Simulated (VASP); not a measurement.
# CaF2 (Fluorite): zone-centre modes, functional by functional, part 4 of 4

How much do the zone-centre frequencies of CaF2 (Fluorite) depend on the functional? The starting structure is a measured crystal structure from the Crystallography Open Database.

VASP 6.6.1.

Results so far: LDA T2g 339.8 cm⁻¹; LDA at the measured cell T2g 301.7 cm⁻¹; PBEsol T2g 319.3 cm⁻¹; PBE T2g 306.7 cm⁻¹; PBEsol + D3(BJ) T2g 329.8 cm⁻¹; r2SCAN T2g 331.8 cm⁻¹; r2SCAN + rVV10 T2g 337.9 cm⁻¹.

### 9. Modes with AM05

Level of this step: AM05; plane waves and PAW (Ca_sv, F) (VASP).

AM05 is built from the electron gas and the surface model, and does well on lattice constants. The cell comes from a relaxation at this level, not shown (40.61 Å³).

File INCAR:

```
SYSTEM = CaF2
PREC = Accurate
ENCUT = 520
EDIFF = 1E-08
NELM = 100
ISMEAR = 0
SIGMA = 0.03
LREAL = .FALSE.
ALGO = Normal
GGA = AM
NBANDS = 18
LORBIT = 11
LWAVE = .FALSE.
LCHARG = .FALSE.
KPAR = 8
IBRION = 8
LEPSILON = .TRUE.
LPEAD = .TRUE.
ISIF = 2
```

File POSCAR:

```
CaF2
1.0
    0.0000000000      2.7281279019      2.7281279019
    2.7281279019      0.0000000000      2.7281279019
    2.7281279019      2.7281279019      0.0000000000
Ca F
1 2
Direct
    0.0000000000      0.0000000000      0.0000000000
    0.7500000000      0.7500000000      0.7500000000
    0.2500000000      0.2500000000      0.2500000000
```

File KPOINTS:

```
Automatic mesh
0
Gamma
10 10 10
0 0 0
```

The projector-augmented-wave data sets are Ca_sv and F (PBE family, release 64).

Run with:

```console
$ mpirun -np 8 vasp_std
```

What it wrote:

```text
[... set-up lines as in an earlier step ...]
 entering main loop
       N       E                     dE             d eps       ncg     rms          rms(c)
DAV:   1     0.216703286956E+03    0.21670E+03   -0.13499E+04  1692   0.135E+03
DAV:   2    -0.748245052570E+01   -0.22419E+03   -0.21912E+03  2086   0.361E+02
DAV:   3    -0.180545011842E+02   -0.10572E+02   -0.10541E+02  1822   0.844E+01
DAV:   4    -0.184187152987E+02   -0.36421E+00   -0.36396E+00  2778   0.122E+01
[...]
DAV:  14    -0.174052233953E+02    0.36780E-06   -0.34161E-07  1878   0.684E-03    0.252E-04
DAV:  15    -0.174052234331E+02   -0.37803E-07   -0.36629E-08  2412   0.153E-03    0.157E-04
DAV:  16    -0.174052234278E+02    0.52951E-08   -0.39609E-09  1344   0.596E-04
   1 F= -.17405223E+02 E0= -.17405223E+02  d E =-.616705E-13
 Linear response reoptimize wavefunctions to high precision
DAV:   1    -0.174052234230E+02    0.48576E-08   -0.86083E-10  1470   0.300E-04
DAV:   2    -0.174052234230E+02   -0.15461E-10   -0.12539E-10   980   0.829E-05
 Linear response to external field (no local field effect), progress :
[...]
RMM:  29    -0.409622812980E+00   -0.38632E-08   -0.96974E-08  6165   0.677E-05    0.962E-06
 first order change of Fermi-energy   0.27538E-04
 force on displaced ion       1 direction 1 :  -4.163   0.000   0.000
 Born effective charge ion    1 direction 1 :   2.375   0.000   0.000
 Linear response progress:
  Degree of freedom:   2/  2
       N       E                     dE             d eps       ncg     rms          rms(c)
RMM:   1    -0.540015249075E+00   -0.54002E+00    0.51797E-01 12024   0.445E+00
RMM:   2    -0.528927129978E+00    0.11088E-01   -0.16323E-02 10257   0.948E-01    0.838E-02
RMM:   3    -0.530331272854E+00   -0.14041E-02   -0.13470E-03 12497   0.199E-01    0.469E-02
RMM:   4    -0.532186209750E+00   -0.18549E-02   -0.58270E-04 12119   0.130E-01    0.115E-02
[...]
RMM:  15    -0.532308240276E+00    0.27784E-07   -0.90385E-08 16060   0.376E-05    0.941E-06
RMM:  16    -0.532308206720E+00    0.33556E-07   -0.15138E-08 14480   0.264E-05    0.122E-06
RMM:  17    -0.532308208584E+00   -0.18639E-08   -0.15875E-08 15757   0.160E-05    0.739E-07
 first order change of Fermi-energy   0.91668E-04
 force on displaced ion       2 direction 1 :  -4.433  -0.000  -0.000
 Born effective charge ion    2 direction 1 :  -1.187   0.000   0.000
 Born effective charges drift removed
 Linear response finished
```

Run time: 3.4 min. Hardware: 8 MPI ranks of AMD EPYC 7R43, shared host; peak memory 4.7 GiB.

From OUTCAR (step 9):

```text
  Total        0.0006499      0.0006499      0.0006499      0.0000000     -0.0000000      0.0000000
  in kB        0.0256403      0.0256403      0.0256403      0.0000000     -0.0000000      0.0000000
  external PRESSURE =       0.0256403 kB  Pullay stress =       0.0000000 kB

 POSITION                                       TOTAL-FORCE (eV/Angst)
 -----------------------------------------------------------------------------------
      0.00000      0.00000      0.00000        -0.000000     -0.000000     -0.000000
      4.09219      4.09219      4.09219        -0.000000     -0.000000      0.000000
      1.36406      1.36406      1.36406         0.000000      0.000000     -0.000000
 -----------------------------------------------------------------------------------
    total drift:                                0.000000     -0.000000      0.000000

 MACROSCOPIC STATIC DIELECTRIC TENSOR (including local field effects in DFT)
 ------------------------------------------------------
           2.283253    -0.000000    -0.000000
          -0.000000     2.283253     0.000000
          -0.000000     0.000000     2.283253
 ------------------------------------------------------

 MACROSCOPIC STATIC DIELECTRIC TENSOR IONIC CONTRIBUTION
 ------------------------------------------------------
           6.044604    -0.000000    -0.000000
          -0.000000     6.044604    -0.000000
          -0.000000    -0.000000     6.044604
 ------------------------------------------------------

[... 1 part as in an earlier step ...]

[... 1 further part left out ...]
```

With AM05 the modes are T2g 311.9, T1u 240.7 cm⁻¹; the largest shift is -41.5 cm⁻¹, in T1u, from LDA.

### 10. Comparison

```tsv
run	T2g	T1u	method	core minutes
LDA	339.8	282.2	perturbation theory	17.2
LDA at the measured cell	301.7	232.5	perturbation theory	20.1
PBEsol	319.3	253.8	perturbation theory	24.9
PBE	306.7	233.5	perturbation theory	23.2
PBEsol + D3(BJ)	329.8	268.0	finite displacements	5.47
r2SCAN	331.8	272.2	finite displacements	25.7
r2SCAN + rVV10	337.9	280.7	finite displacements	38.3
AM05	311.9	240.7	perturbation theory	26.9
```

Modes are in cm⁻¹, degenerate ones as one, matched between runs by symmetry and order. A number in brackets counts the listed modes of one symmetry from the lowest. The symmetry labels come from an automatic analysis and can be wrong where levels nearly coincide. Core minutes are wall time times ranks of the run shown, on a shared host.

### 11. Outcome

| Item | Value |
| --- | --- |
| T2g, LDA | 339.8 cm⁻¹ |
| T1u, LDA | 282.2 cm⁻¹ |
| T2g, LDA at the measured cell | 301.7 cm⁻¹ |
| T1u, LDA at the measured cell | 232.5 cm⁻¹ |
| T2g, PBEsol | 319.3 cm⁻¹ |
| T1u, PBEsol | 253.8 cm⁻¹ |
| T2g, PBE | 306.7 cm⁻¹ |
| T1u, PBE | 233.5 cm⁻¹ |
| T2g, PBEsol + D3(BJ) | 329.8 cm⁻¹ |
| T1u, PBEsol + D3(BJ) | 268.0 cm⁻¹ |
| T2g, r2SCAN | 331.8 cm⁻¹ |
| T1u, r2SCAN | 272.2 cm⁻¹ |
| T2g, r2SCAN + rVV10 | 337.9 cm⁻¹ |
| T1u, r2SCAN + rVV10 | 280.7 cm⁻¹ |
| T2g, AM05 | 311.9 cm⁻¹ |
| T1u, AM05 | 240.7 cm⁻¹ |

What this shows: On the cells relaxed at each level, the T2g mode of CaF2 (Fluorite), the highest of the listed ones in the run with LDA, lies between 307 cm⁻¹ (PBE) and 340 cm⁻¹ (LDA). On the cells relaxed at each level, the T1u mode of CaF2 (Fluorite), the lowest of the listed ones in the run with LDA, lies between 234 cm⁻¹ (PBE) and 282 cm⁻¹ (LDA). Taking the measured cell, +7.2 % in volume, instead of the one relaxed with LDA moves T1u by -49.7 cm⁻¹. Some levels use perturbation theory and the others finite displacements, so their times can't be compared. LASPH is on in some of these runs and off in others, which adds a little to the differences. The dielectric constants and Born charges in the logs aren't compared here; at a small gap they can be far off, and in a run without a gap they mean nothing. The translations, which should lie at zero, come out at up to 2.2 cm⁻¹ with r2SCAN and 2.3 cm⁻¹ with r2SCAN + rVV10; the modes of such a run are uncertain by as much or more. The frequencies are harmonic, and the splitting of polar modes by their long-range field is left out. Further runs on this material are not shown.

[Lines on the potential files, build, host, timing and source positions are cut from VASP's logs without a mark.]

[Logs are printed without paths, hosts, clocks, repeated set-up lines and the standing remarks that a program may print on its own settings, such as how far it seeks lower states.]

[Hosts, paths, dates, database ids (printed as entryN), source tags and the programs' standing remarks are cut or masked in the printed files.]
